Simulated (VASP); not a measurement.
# BePd (Cmcm) in VASP: notebook, part 2 of 2

VASP 6.6.1. Earlier steps stand in the parts before.

### Step 3. Single point, PBEsol (Sr replaced by Be, lengths x 0.822, strained)

INCAR

```
PREC = Accurate
ENCUT = 520
EDIFF = 1E-6
ISMEAR = 0
SIGMA = 0.1
LREAL = F
LASPH = T
NELM = 100
ALGO = Normal
ISIF = 2
LWAVE = F
LCHARG = F
GGA = PS
NBANDS = 20
```

KPOINTS

```
Automatic mesh
0
Gamma
  6 6 6
```

POSCAR

```
BePd
1.0
    1.8044299225     -4.8117392351      0.0000000000
    1.8044299225      4.8117392351      0.0000000000
    0.0000000000      0.0000000000      3.8375856583
Be Pd
2 2
Direct
    0.8606865500      0.1393134500      0.7500000000
    0.1393134500      0.8606865500      0.2500000000
    0.5705917200      0.4294082800      0.7500000000
    0.4294082800      0.5705917200      0.2500000000
```

Potentials or basis: VASP PAW PBE potentials, release 64 (Be, Pd).

The run is started by

```console
$ cat potpaw_PBE.64/Be/POTCAR potpaw_PBE.64/Pd/POTCAR > POTCAR
$ mpirun -np 1 vasp_std > vasp.out
```

OUTCAR:

```text
PREC = Accurate
   ENCUT = 520
   EDIFF = 1E-6
   ISMEAR = 0
   LREAL = F
   LASPH = T
   NELM = 100
   ISIF = 2
   GGA = PS

 ion  position               nearest neighbor table
   1  0.861  0.139  0.750-   3 2.71   3 2.71   4 2.72   4 2.72   4 2.72   4 2.72   3 2.79
   2  0.139  0.861  0.250-   4 2.71   4 2.71   3 2.72   3 2.72   3 2.72   3 2.72   4 2.79
   3  0.571  0.429  0.750-   4 2.35   4 2.35   1 2.71   1 2.71   2 2.72   2 2.72   2 2.72   2 2.72
                             1 2.79
   4  0.429  0.571  0.250-   3 2.35   3 2.35   2 2.71   2 2.71   1 2.72   1 2.72   1 2.72   1 2.72
                             2 2.79

  LATTYP: Found a base centered orthorhombic cell.
 ALAT       =     3.6088598450
 B/A-ratio  =     2.6666257166
 C/A-ratio  =     1.0633789682

  Lattice vectors:

 A1 = (   1.8044299225,  -4.8117392351,   0.0000000000)
 A2 = (   1.8044299225,   4.8117392351,   0.0000000000)
 A3 = (   0.0000000000,   0.0000000000,   3.8375856583)

Analysis of symmetry for initial positions (statically):
=====================================================================
 Subroutine PRICEL returns:
 Original cell was already a primitive cell.

 Routine SETGRP: Setting up the symmetry group for a
 base centered orthorhombic supercell.

 Subroutine GETGRP returns: Found  8 space group operations
 (whereof  4 operations were pure point group operations)
 out of a pool of  8 trial point group operations.

The static configuration has the point symmetry C_2h.
 The point group associated with its full space group is D_2h.

Analysis of symmetry for dynamics (positions and initial velocities):
=====================================================================
 Subroutine PRICEL returns:
 Original cell was already a primitive cell.

 Routine SETGRP: Setting up the symmetry group for a
 base centered orthorhombic supercell.

 Subroutine GETGRP returns: Found  8 space group operations
 (whereof  4 operations were pure point group operations)
 out of a pool of  8 trial point group operations.

The dynamic configuration has the point symmetry C_2h.
 The point group associated with its full space group is D_2h.

 Subroutine INISYM returns: Found  8 space group operations
 (whereof  4 operations are pure point group operations),
 and found     1 'primitive' translations

----------------------------------------------------------------------------------------

                                     Primitive cell

  volume of cell :      66.6393

  direct lattice vectors                    reciprocal lattice vectors
     1.804429923 -4.811739235  0.000000000     0.277095826 -0.103912530  0.000000000
     1.804429923  4.811739235  0.000000000     0.277095826  0.103912530  0.000000000
     0.000000000  0.000000000  3.837585658     0.000000000  0.000000000  0.260580503

  length of vectors
     5.138949485  5.138949485  3.837585658     0.295939032  0.295939032  0.260580503

  position of ions in fractional coordinates (direct lattice)
     0.860686550  0.139313450  0.750000000
     0.139313450  0.860686550  0.250000000
     0.570591720  0.429408280  0.750000000
     0.429408280  0.570591720  0.250000000

  ion indices of the primitive-cell ions
   primitive index   ion index
                 1           1
                 2           2
[... 27 lines left out ...]
 Found     52 irreducible k-points:

 Following reciprocal coordinates:
            Coordinates               Weight
  0.000000  0.000000  0.000000      1.000000
  0.166667 -0.000000  0.000000      4.000000
  0.333333 -0.000000  0.000000      4.000000
  0.500000  0.000000  0.000000      2.000000
  0.166667  0.166667  0.000000      2.000000
  0.333333  0.166667  0.000000      4.000000
[... 16 lines left out ...]
  0.333333  0.333333  0.166667      4.000000
  0.500000  0.333333  0.166667      8.000000
 [... further k-points ...]
   k-points           NKPTS =     52   k-points in BZ     NKDIM =     52   number of bands    NBANDS=     20
   number of dos      NEDOS =    301   number of ions     NIONS =      4
   total plane-waves  NPLWV =  48000
   dimension x,y,z NGX =    40 NGY =   40 NGZ =   30
   dimension x,y,z NGXF=    80 NGYF=   80 NGZF=   60
   ions per type =               2   2
   NGX,Y,Z   is equivalent  to a cutoff of  12.94, 12.94, 13.00 a.u.
   NGXF,Y,Z  is equivalent  to a cutoff of  25.88, 25.88, 25.99 a.u.
 SYSTEM =  unknown system
   PREC   = accura    normal or accurate (medium, high low for compatibility)
   ISTART =      0    job   : 0-new  1-cont  2-samecut
   ICHARG =      2    charge: 1-file 2-atom 10-const
   ISPIN  =      1    spin polarized calculation?
   LNONCOLLINEAR =      F non collinear calculations
   LSORBIT =      F    spin-orbit coupling
   LASPH  =      T    aspherical Exc in radial PAW
   ENCUT  =  520.0 eV  38.22 Ry    6.18 a.u.   9.56  9.56  7.14*2*pi/ulx,y,z
   NELM   =    100;   NELMIN=  2; NELMDL= -5     # of ELM steps
   EDIFF  = 0.1E-05   stopping-criterion for ELM
   LREAL  =      F    real-space projection
   EDIFFG = 0.1E-04   stopping-criterion for IOM
   NSW    =      0    number of steps for IOM
   IBRION =     -1    ionic relax: 0-MD 1-quasi-New 2-CG
   NFREE  =      0    steps in history (QN), initial steepest desc. (CG)
   ISIF   =      2    stress and relaxation
   ISYM   =      2    0-nonsym 1-usesym 2-fastsym
   POTIM  = 0.5000    time-step for ionic-motion
   TEBEG  =    0.0;   TEEND  =   0.0 temperature during run
   PSTRESS=    0.0 pullay stress
   NELECT =      24.0000    total number of electrons
   NUPDOWN=      -1.0000    fix difference up-down
   EMIN   =  10.00;   EMAX   =-10.00  energy-range for DOS
   EFERMI =   0.00;   METHOD = LEGACY
   ISMEAR =     0;   SIGMA  =   0.10  broadening in eV -4-tet -1-fermi 0-gaus
   EFERMI_NEDOS =   21; number of points for ismear=-14 and -15
   IALGO  =     38    algorithm
   IMIX   =      4    mixing-type and parameters
     AMIX     =   0.40;   BMIX     =  1.00
     AMIX_MAG =   1.60;   BMIX_MAG =  1.00
  volume/ion in A,a.u.               =      16.66       112.43
  Fermi-wavevector in a.u.,A,eV,Ry     =   1.164757  2.201071 18.458452  1.356658
  Thomas-Fermi vector in A             =   2.301291
   LORBIT       =      0    0 simple, 1 ext, 2 COOP (PROOUT), +10 PAW based schemes
   GGA     = PS    functional components
   LHFCALC =     F    Hartree Fock is set to
   AEXX    =    0.0000 exact exchange contribution
   IVDW    =     0    specifies the selected vdW correction
   LEPSILON=     F    determine dielectric tensor
   LRPA    =     F    only Hartree local field effects (RPA)
 non-spin polarized calculation
 Gauss-broadening in eV      SIGMA  =   0.10
  energy-cutoff  :      520.00
  volume of cell :       66.64
 maximum number of plane-waves:      1813
 NGX is ok and might be reduce to    40
   NGX = 19   NGY = 19   NGZ = 15

 number of electron      24.0000002 magnetization

 Free energy of the ion-electron system (eV)
  ---------------------------------------------------
  ext. energy  EPLUGINS =         0.00000000
  ---------------------------------------------------
  free energy    TOTEN  =       -17.76679750 eV

  energy without entropy =      -17.76111702  energy(sigma->0) =      -17.76395726

 E-fermi :   5.0437     XC(G=0): -10.4183

 val. band max:        5.0084212916   @ k =   0.3333   0.1667   0.3333
 cond. band min:       5.0696907502   @ k =   0.5000   0.1667   0.1667
 fundamental gap:      0.0612694586
 Fermi energy:         5.0436802643

 k-point     1 :       0.0000    0.0000    0.0000
  band No.  band energies     occupation
      1      -2.0805      2.00000
      2       0.0056      2.00000
      3       0.7104      2.00000
      4       0.9204      2.00000
      5       1.5472      2.00000
      6       2.2754      2.00000
[... 541 lines left out ...]
     19      14.1411      0.00000
     20      14.3734      0.00000

 [... further k-points ...]

------------------------ aborting loop because EDIFF is reached ----------------------------------------

  FORCE on cell =-STRESS in cart. coord.  units (eV):
  Direction    XX          YY          ZZ          XY          YZ          ZX
  --------------------------------------------------------------------------------------
  -------------------------------------------------------------------------------------
  Total       -9.4451596     -5.8379400      0.7838257      0.0000000      0.0000000      0.0000000
  in kB     -227.0856555   -140.3589233     18.8451633      0.0000000      0.0000000      0.0000000
  external PRESSURE =    -116.1998052 kB  Pullay stress =       0.0000000 kB

 VOLUME and BASIS-vectors are now :
 -----------------------------------------------------------------------------
  energy-cutoff  :      520.00
  volume of cell :       66.64
      direct lattice vectors                 reciprocal lattice vectors
     1.804429923 -4.811739235  0.000000000     0.277095826 -0.103912530  0.000000000
     1.804429923  4.811739235  0.000000000     0.277095826  0.103912530  0.000000000
     0.000000000  0.000000000  3.837585658     0.000000000  0.000000000  0.260580503

 POSITION                                       TOTAL-FORCE (eV/Angst)
 -----------------------------------------------------------------------------------
      1.80443     -3.47106      2.87819         0.000000     -0.366608     -0.000000
      1.80443      3.47106      0.95940         0.000000      0.366608      0.000000
      1.80443     -0.67934      2.87819         0.000000     -3.546423      0.000000
      1.80443      0.67934      0.95940         0.000000      3.546423     -0.000000
 -----------------------------------------------------------------------------------
    total drift:                               -0.000000     -0.000000     -0.000000

  FREE ENERGIE OF THE ION-ELECTRON SYSTEM (eV)
  ---------------------------------------------------
  free  energy   TOTEN  =       -17.7667974986 eV

  energy  without entropy=      -17.7611170163  energy(sigma->0) =      -17.76395726
```

Wall time 56 s (1 thread of AMD EPYC 7R13 (Zen 3), shared host); peak memory 0.2 GiB.

What came out:

```yaml
Free_energy: -17.7668 eV
Pressure: -11.6 GPa
Largest_force: 3.546 eV/Å
Band_gap_on_the_k_mesh: zero (bands 12 and 13 overlap by 1.60 eV)
```

Forces in eV/Å, atoms in the order of the input:
```
Be   0.000 -0.367  0.000
Be   0.000  0.367  0.000
Pd   0.000 -3.546  0.000
Pd   0.000  3.546  0.000
```

Caveat: the cell differs from its parent crystal (Sr replaced by Be, lengths x 0.822, strained); the stress differs along the axes, from -23 to 2 GPa; the PAW data sets were made with another functional, which shifts forces and pressure a little.

The gap in the log of VASP goes by the Fermi energy; the results here count the filled bands.